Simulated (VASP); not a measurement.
# Ti3In (Pm-3m) in VASP: a series of runs

Runs on Ti3In. Level: PBEsol. Tasks: single point.

Program: VASP 6.6.1. These are calculated values, not measurements. Logs are shortened: lines on timing, memory, paths and dates and some standing lists are left out, and cuts for length are marked.

## (1) The cell of the first run

The structure is cubic, space group Pm-3m (No. 221). Conventional cell: a = 4.258 Å, b = 4.258 Å, c = 4.258 Å, α = 90.00°, β = 90.00°, γ = 90.00°. Within 4.0 Å of Ti (site symmetry 4/mmm) lie 8 Ti at 3.01 Å and 4 In at 3.01 Å. In (site symmetry m-3m) has 12 Ti at 3.01 Å within 4.0 Å.

## (2) Single point, PBEsol

INCAR reads:

```
PREC = Accurate
ENCUT = 520
EDIFF = 1E-6
ISMEAR = -1
SIGMA = 0.1
LREAL = F
LASPH = T
NELM = 80
ALGO = Normal
ISIF = 2
LWAVE = F
LCHARG = T
GGA = PS
LELF = T
LVHAR = T
NBANDS = 32
```

KPOINTS reads:

```
regular mesh
0
Gamma
  6 6 6
```

POSCAR reads:

```
Ti3In
1.0
    4.2576391621      0.0000000000      0.0000000000
    0.0000000000      4.2576391621      0.0000000000
    0.0000000000      0.0000000000      4.2576391621
Ti In
3 1
Direct
    0.0000000000      0.5000000000      0.5000000000
    0.5000000000      0.0000000000      0.5000000000
    0.5000000000      0.5000000000      0.0000000000
    0.0000000000      0.0000000000      0.0000000000
```

Potentials or basis: VASP PAW PBE potentials, release 64 (Ti_sv, In_d).

Command:

```
cat potpaw_PBE.64/Ti_sv/POTCAR potpaw_PBE.64/In_d/POTCAR > POTCAR
mpirun -np 1 vasp_std > vasp.out
```

OUTCAR:

```text
PREC = Accurate
   ENCUT = 520
   EDIFF = 1E-6
   ISMEAR = -1
   LREAL = F
   LASPH = T
   NELM = 80
   ISIF = 2
   GGA = PS

 ion  position               nearest neighbor table
   1  0.000  0.500  0.500-   4 3.01   4 3.01   4 3.01   4 3.01
   2  0.500  0.000  0.500-   4 3.01   4 3.01   4 3.01   4 3.01
   3  0.500  0.500  0.000-   4 3.01   4 3.01   4 3.01   4 3.01
   4  0.000  0.000  0.000-   1 3.01   2 3.01   3 3.01   1 3.01   2 3.01   1 3.01   3 3.01   1 3.01
                             2 3.01   3 3.01   2 3.01   3 3.01

  LATTYP: Found a simple cubic cell.
 ALAT       =     4.2576391621

  Lattice vectors:

 A1 = (   4.2576391621,   0.0000000000,   0.0000000000)
 A2 = (   0.0000000000,   4.2576391621,   0.0000000000)
 A3 = (   0.0000000000,   0.0000000000,   4.2576391621)

Analysis of symmetry for initial positions (statically):
=====================================================================
 Subroutine PRICEL returns:
 Original cell was already a primitive cell.

 Routine SETGRP: Setting up the symmetry group for a
 simple cubic supercell.

 Subroutine GETGRP returns: Found 48 space group operations
 (whereof 48 operations were pure point group operations)
 out of a pool of 48 trial point group operations.

The static configuration has the point symmetry O_h .

Analysis of symmetry for dynamics (positions and initial velocities):
=====================================================================
 Subroutine PRICEL returns:
 Original cell was already a primitive cell.

 Routine SETGRP: Setting up the symmetry group for a
 simple cubic supercell.

 Subroutine GETGRP returns: Found 48 space group operations
 (whereof 48 operations were pure point group operations)
 out of a pool of 48 trial point group operations.

The dynamic configuration has the point symmetry O_h .

 Subroutine INISYM returns: Found 48 space group operations
 (whereof 48 operations are pure point group operations),
 and found     1 'primitive' translations

----------------------------------------------------------------------------------------

                                     Primitive cell

  volume of cell :      77.1803

  direct lattice vectors                    reciprocal lattice vectors
     4.257639162  0.000000000  0.000000000     0.234871947  0.000000000  0.000000000
     0.000000000  4.257639162  0.000000000     0.000000000  0.234871947  0.000000000
     0.000000000  0.000000000  4.257639162     0.000000000  0.000000000  0.234871947

  length of vectors
     4.257639162  4.257639162  4.257639162     0.234871947  0.234871947  0.234871947

  position of ions in fractional coordinates (direct lattice)
     0.000000000  0.500000000  0.500000000
     0.500000000  0.000000000  0.500000000
     0.500000000  0.500000000  0.000000000
     0.000000000  0.000000000  0.000000000

  ion indices of the primitive-cell ions
   primitive index   ion index
                 1           1
                 2           2
                 3           3
                 4           4

----------------------------------------------------------------------------------------

 KPOINTS: regular mesh

Automatic generation of k-mesh.
 Grid dimensions read from file:
 generate k-points for:    6    6    6

 Generating k-lattice:

  Cartesian coordinates                     Fractional coordinates (reciprocal lattice)
     0.039145325  0.000000000  0.000000000     0.166666667  0.000000000  0.000000000
     0.000000000  0.039145325  0.000000000     0.000000000  0.166666667  0.000000000
     0.000000000  0.000000000  0.039145325     0.000000000  0.000000000  0.166666667

  Length of vectors
     0.039145325  0.039145325  0.039145325

  Shift w.r.t. Gamma in fractional coordinates (k-lattice)
     0.000000000  0.000000000  0.000000000

 Subroutine IBZKPT returns following result:
 ===========================================

 Found     20 irreducible k-points:

 Following reciprocal coordinates:
            Coordinates               Weight
  0.000000  0.000000  0.000000      1.000000
  0.166667  0.000000  0.000000      6.000000
  0.333333  0.000000  0.000000      6.000000
  0.500000  0.000000  0.000000      3.000000
  0.166667  0.166667  0.000000     12.000000
  0.333333  0.166667  0.000000     24.000000
[... 12 lines left out ...]
  0.500000  0.500000  0.333333      6.000000
  0.500000  0.500000  0.500000      1.000000
   k-points           NKPTS =     20   k-points in BZ     NKDIM =     20   number of bands    NBANDS=     32
   number of dos      NEDOS =    301   number of ions     NIONS =      4
   total plane-waves  NPLWV =  32768
   dimension x,y,z NGX =    32 NGY =   32 NGZ =   32
   dimension x,y,z NGXF=    64 NGYF=   64 NGZF=   64
   ions per type =               3   1
   NGX,Y,Z   is equivalent  to a cutoff of  12.49, 12.49, 12.49 a.u.
   NGXF,Y,Z  is equivalent  to a cutoff of  24.99, 24.99, 24.99 a.u.
 SYSTEM =  unknown system
   PREC   = accura    normal or accurate (medium, high low for compatibility)
   ISTART =      0    job   : 0-new  1-cont  2-samecut
   ICHARG =      2    charge: 1-file 2-atom 10-const
   ISPIN  =      1    spin polarized calculation?
   LNONCOLLINEAR =      F non collinear calculations
   LSORBIT =      F    spin-orbit coupling
   LASPH  =      T    aspherical Exc in radial PAW
   ENCUT  =  520.0 eV  38.22 Ry    6.18 a.u.   7.92  7.92  7.92*2*pi/ulx,y,z
   NELM   =     80;   NELMIN=  2; NELMDL= -5     # of ELM steps
   EDIFF  = 0.1E-05   stopping-criterion for ELM
   LREAL  =      F    real-space projection
   EDIFFG = 0.1E-04   stopping-criterion for IOM
   NSW    =      0    number of steps for IOM
   IBRION =     -1    ionic relax: 0-MD 1-quasi-New 2-CG
   NFREE  =      0    steps in history (QN), initial steepest desc. (CG)
   ISIF   =      2    stress and relaxation
   ISYM   =      2    0-nonsym 1-usesym 2-fastsym
   POTIM  = 0.5000    time-step for ionic-motion
   TEBEG  =    0.0;   TEEND  =   0.0 temperature during run
   PSTRESS=    0.0 pullay stress
   NELECT =      49.0000    total number of electrons
   NUPDOWN=      -1.0000    fix difference up-down
   EMIN   =  10.00;   EMAX   =-10.00  energy-range for DOS
   EFERMI =   0.00;   METHOD = LEGACY
   ISMEAR =    -1;   SIGMA  =   0.10  broadening in eV -4-tet -1-fermi 0-gaus
   EFERMI_NEDOS =   21; number of points for ismear=-14 and -15
   IALGO  =     38    algorithm
   IMIX   =      4    mixing-type and parameters
     AMIX     =   0.40;   BMIX     =  1.00
     AMIX_MAG =   1.60;   BMIX_MAG =  1.00
  volume/ion in A,a.u.               =      19.30       130.21
  Fermi-wavevector in a.u.,A,eV,Ry     =   1.407034  2.658909 26.936072  1.979745
  Thomas-Fermi vector in A             =   2.529334
   LORBIT       =      0    0 simple, 1 ext, 2 COOP (PROOUT), +10 PAW based schemes
   GGA     = PS    functional components
   LHFCALC =     F    Hartree Fock is set to
   AEXX    =    0.0000 exact exchange contribution
   IVDW    =     0    specifies the selected vdW correction
   LEPSILON=     F    determine dielectric tensor
   LRPA    =     F    only Hartree local field effects (RPA)
 non-spin polarized calculation
  energy-cutoff  :      520.00
  volume of cell :       77.18
 maximum number of plane-waves:      2103
 NGX is ok and might be reduce to    32
   NGX = 15   NGY = 15   NGZ = 15

 number of electron      49.0000004 magnetization

 Free energy of the ion-electron system (eV)
  ---------------------------------------------------
  ext. energy  EPLUGINS =         0.00000000
  ---------------------------------------------------
  free energy    TOTEN  =       -28.47894758 eV

  energy without entropy =      -28.29512419  energy(sigma->0) =      -28.38703588

 E-fermi :   8.0014     XC(G=0): -11.3349

 val. band max:        7.9388461101   @ k =   0.1667   0.1667   0.1667
 cond. band min:       8.0495849672   @ k =   0.3333   0.1667   0.1667
 fundamental gap:      0.1107388571
 Fermi energy:         8.0014397564

 k-point     1 :       0.0000    0.0000    0.0000
  band No.  band energies     occupation
      1     -48.6856      2.00000
      2     -48.6052      2.00000
      3     -48.6052      2.00000
      4     -25.1545      2.00000
      5     -25.1545      2.00000
      6     -25.1545      2.00000
[... 24 lines left out ...]
     31      10.5565      0.00000
     32      10.5566      0.00000

 k-point     2 :       0.1667    0.0000    0.0000
  band No.  band energies     occupation
      1     -48.6808      2.00000
      2     -48.6099      2.00000
      3     -48.6051      2.00000
      4     -25.1431      2.00000
      5     -25.1431      2.00000
      6     -25.1392      2.00000
[... 24 lines left out ...]
     31      10.3693      0.00000
     32      10.5364      0.00000

 k-point     3 :       0.3333    0.0000    0.0000
  band No.  band energies     occupation
      1     -48.6685      2.00000
      2     -48.6221      2.00000
      3     -48.6050      2.00000
      4     -25.1153      2.00000
      5     -25.1153      2.00000
      6     -25.1022      2.00000
[... 24 lines left out ...]
     31       9.8447      0.00000
     32      10.1186      0.00000

 k-point     4 :       0.5000    0.0000    0.0000
  band No.  band energies     occupation
      1     -48.6586      2.00000
      2     -48.6319      2.00000
      3     -48.6049      2.00000
      4     -25.0953      2.00000
      5     -25.0953      2.00000
      6     -25.0780      2.00000
[... 514 lines left out ...]
     31       9.8628      0.00000
     32       9.9422      0.00000

 k-point    19 :       0.5000    0.5000    0.3333
  band No.  band energies     occupation
      1     -48.6315      2.00000
      2     -48.6315      2.00000
      3     -48.6315      2.00000
      4     -25.1875      2.00000
      5     -25.1678      2.00000
      6     -25.1678      2.00000
[... 24 lines left out ...]
     31       9.7121      0.00000
     32       9.9315      0.00000

 k-point    20 :       0.5000    0.5000    0.5000
  band No.  band energies     occupation
      1     -48.6314      2.00000
      2     -48.6314      2.00000
      3     -48.6314      2.00000
      4     -25.1869      2.00000
      5     -25.1869      2.00000
      6     -25.1869      2.00000
[... 24 lines left out ...]
     31       9.5865      0.00000
     32       9.9177      0.00000

------------------------ aborting loop because EDIFF is reached ----------------------------------------

  FORCE on cell =-STRESS in cart. coord.  units (eV):
  Direction    XX          YY          ZZ          XY          YZ          ZX
  --------------------------------------------------------------------------------------
  -------------------------------------------------------------------------------------
  Total       -4.6962590     -4.6962590     -4.6962590      0.0000000      0.0000000     -0.0000000
  in kB      -97.4891011    -97.4891011    -97.4891011      0.0000000      0.0000000     -0.0000000
  external PRESSURE =     -97.4891011 kB  Pullay stress =       0.0000000 kB

 VOLUME and BASIS-vectors are now :
 -----------------------------------------------------------------------------
  energy-cutoff  :      520.00
  volume of cell :       77.18
      direct lattice vectors                 reciprocal lattice vectors
     4.257639162  0.000000000  0.000000000     0.234871947  0.000000000  0.000000000
     0.000000000  4.257639162  0.000000000     0.000000000  0.234871947  0.000000000
     0.000000000  0.000000000  4.257639162     0.000000000  0.000000000  0.234871947

 POSITION                                       TOTAL-FORCE (eV/Angst)
 -----------------------------------------------------------------------------------
      0.00000      2.12882      2.12882         0.000000      0.000000      0.000000
      2.12882      0.00000      2.12882         0.000000      0.000000      0.000000
      2.12882      2.12882      0.00000         0.000000      0.000000      0.000000
      0.00000      0.00000      0.00000         0.000000      0.000000      0.000000
 -----------------------------------------------------------------------------------
    total drift:                                0.000000     -0.000000     -0.000000

  FREE ENERGIE OF THE ION-ELECTRON SYSTEM (eV)
  ---------------------------------------------------
  free  energy   TOTEN  =       -28.4789475824 eV

  energy  without entropy=      -28.2951241870  energy(sigma->0) =      -28.38703588
```

Wall time 30 s (1 thread of Intel Xeon Platinum 8375C at 2.90GHz (Ice Lake), shared host); peak memory 0.19 GiB.

Results:

- Free energy: -28.4789 eV
- Pressure: -9.7 GPa
- Band gap on the k mesh: zero (an odd number of electrons rules out a gap without spin polarisation)

Levels at points of the mesh, in eV from the Fermi level:
| k point | band 21 | band 22 | band 23 | band 24 | band 25 | band 26 | band 27 | band 28 |
| --- | --- | --- | --- | --- | --- | --- | --- | --- |
| (0.00, 0.00, 0.00) | -1.26 | -0.84 | -0.84 | -0.84 | 0.64 | 0.64 | 0.64 | 1.56 |
| (0.50, 0.00, 0.00) | -1.25 | -1.25 | -0.53 | -0.14 | 0.44 | 0.44 | 0.72 | 1.05 |
| (0.50, 0.50, 0.00) | -1.51 | -1.41 | -0.36 | -0.19 | -0.19 | 0.62 | 0.62 | 1.32 |
| (0.50, 0.50, 0.50) | -1.67 | -1.44 | -1.44 | -1.44 | 0.47 | 0.55 | 0.55 | 0.55 |

Caveat: the cell stands under tension; the PAW data sets were made with another functional, which shifts forces and pressure a little; spin-orbit coupling is left out, which moves the levels of the heavy elements.

## (3) Single point, PBEsol

This run uses another cell than the first one, of 19.74 Å³/atom.

INCAR reads:

```
  ALGO = Normal
  EDIFF = 1E-7
  ENCUT = 520
  GGA = PS
  ISIF = 2
  ISMEAR = -1
  LASPH = T
  LCHARG = F
  LREAL = F
  LWAVE = F
  NBANDS = 32
  NELM = 100
  PREC = Accurate
  SIGMA = 0.1
```

KPOINTS reads:

```
k-points
0
Gamma
  6 6 6
```

POSCAR reads:

```
Ti3In
1.0
    4.2903915197      0.0000000000      0.0000000000
    0.0000000000      4.2903915197      0.0000000000
    0.0000000000      0.0000000000      4.2903915197
Ti In
3 1
Direct
    0.0000000000      0.5000000000      0.5000000000
    0.5000000000      0.0000000000      0.5000000000
    0.5000000000      0.5000000000      0.0000000000
    0.0000000000      0.0000000000      0.0000000000
```

Potentials or basis: VASP PAW PBE potentials, release 64 (Ti_sv, In_d).

Command:

```
cat potpaw_PBE.64/Ti_sv/POTCAR potpaw_PBE.64/In_d/POTCAR > POTCAR
mpirun -np 1 vasp_std > vasp.out
```

It took 30 s on 1 thread of Intel Xeon Platinum 8375C at 2.90GHz (Ice Lake), shared host; peak memory 0.19 GiB.

The run converged. Its results:

```yaml
Free_energy: -28.3612 eV
Pressure: -11.4 GPa
Band_gap_on_the_k_mesh: zero (an odd number of electrons rules out a gap without spin polarisation)
```

Levels at points of the mesh, in eV from the Fermi level:
```
           k point  band 20  band 21  band 22  band 23  band 24  band 25  band 26  band 27  band 28  band 29
(0.00, 0.00, 0.00)    -1.23    -1.23    -0.81    -0.81    -0.81     0.61     0.61     0.61     1.51     1.51
(0.50, 0.00, 0.00)    -1.55    -1.22    -1.22    -0.51    -0.13     0.42     0.42     0.71     1.02     1.43
(0.50, 0.50, 0.00)    -3.26    -1.52    -1.37    -0.35    -0.17    -0.17     0.61     0.61     1.28     1.38
(0.50, 0.50, 0.50)    -1.65    -1.65    -1.43    -1.43    -1.43     0.43     0.54     0.54     0.54     1.54
```

Caveat: the cell stands under tension; the PAW data sets were made with another functional, which shifts forces and pressure a little; spin-orbit coupling is left out, which moves the levels of the heavy elements.
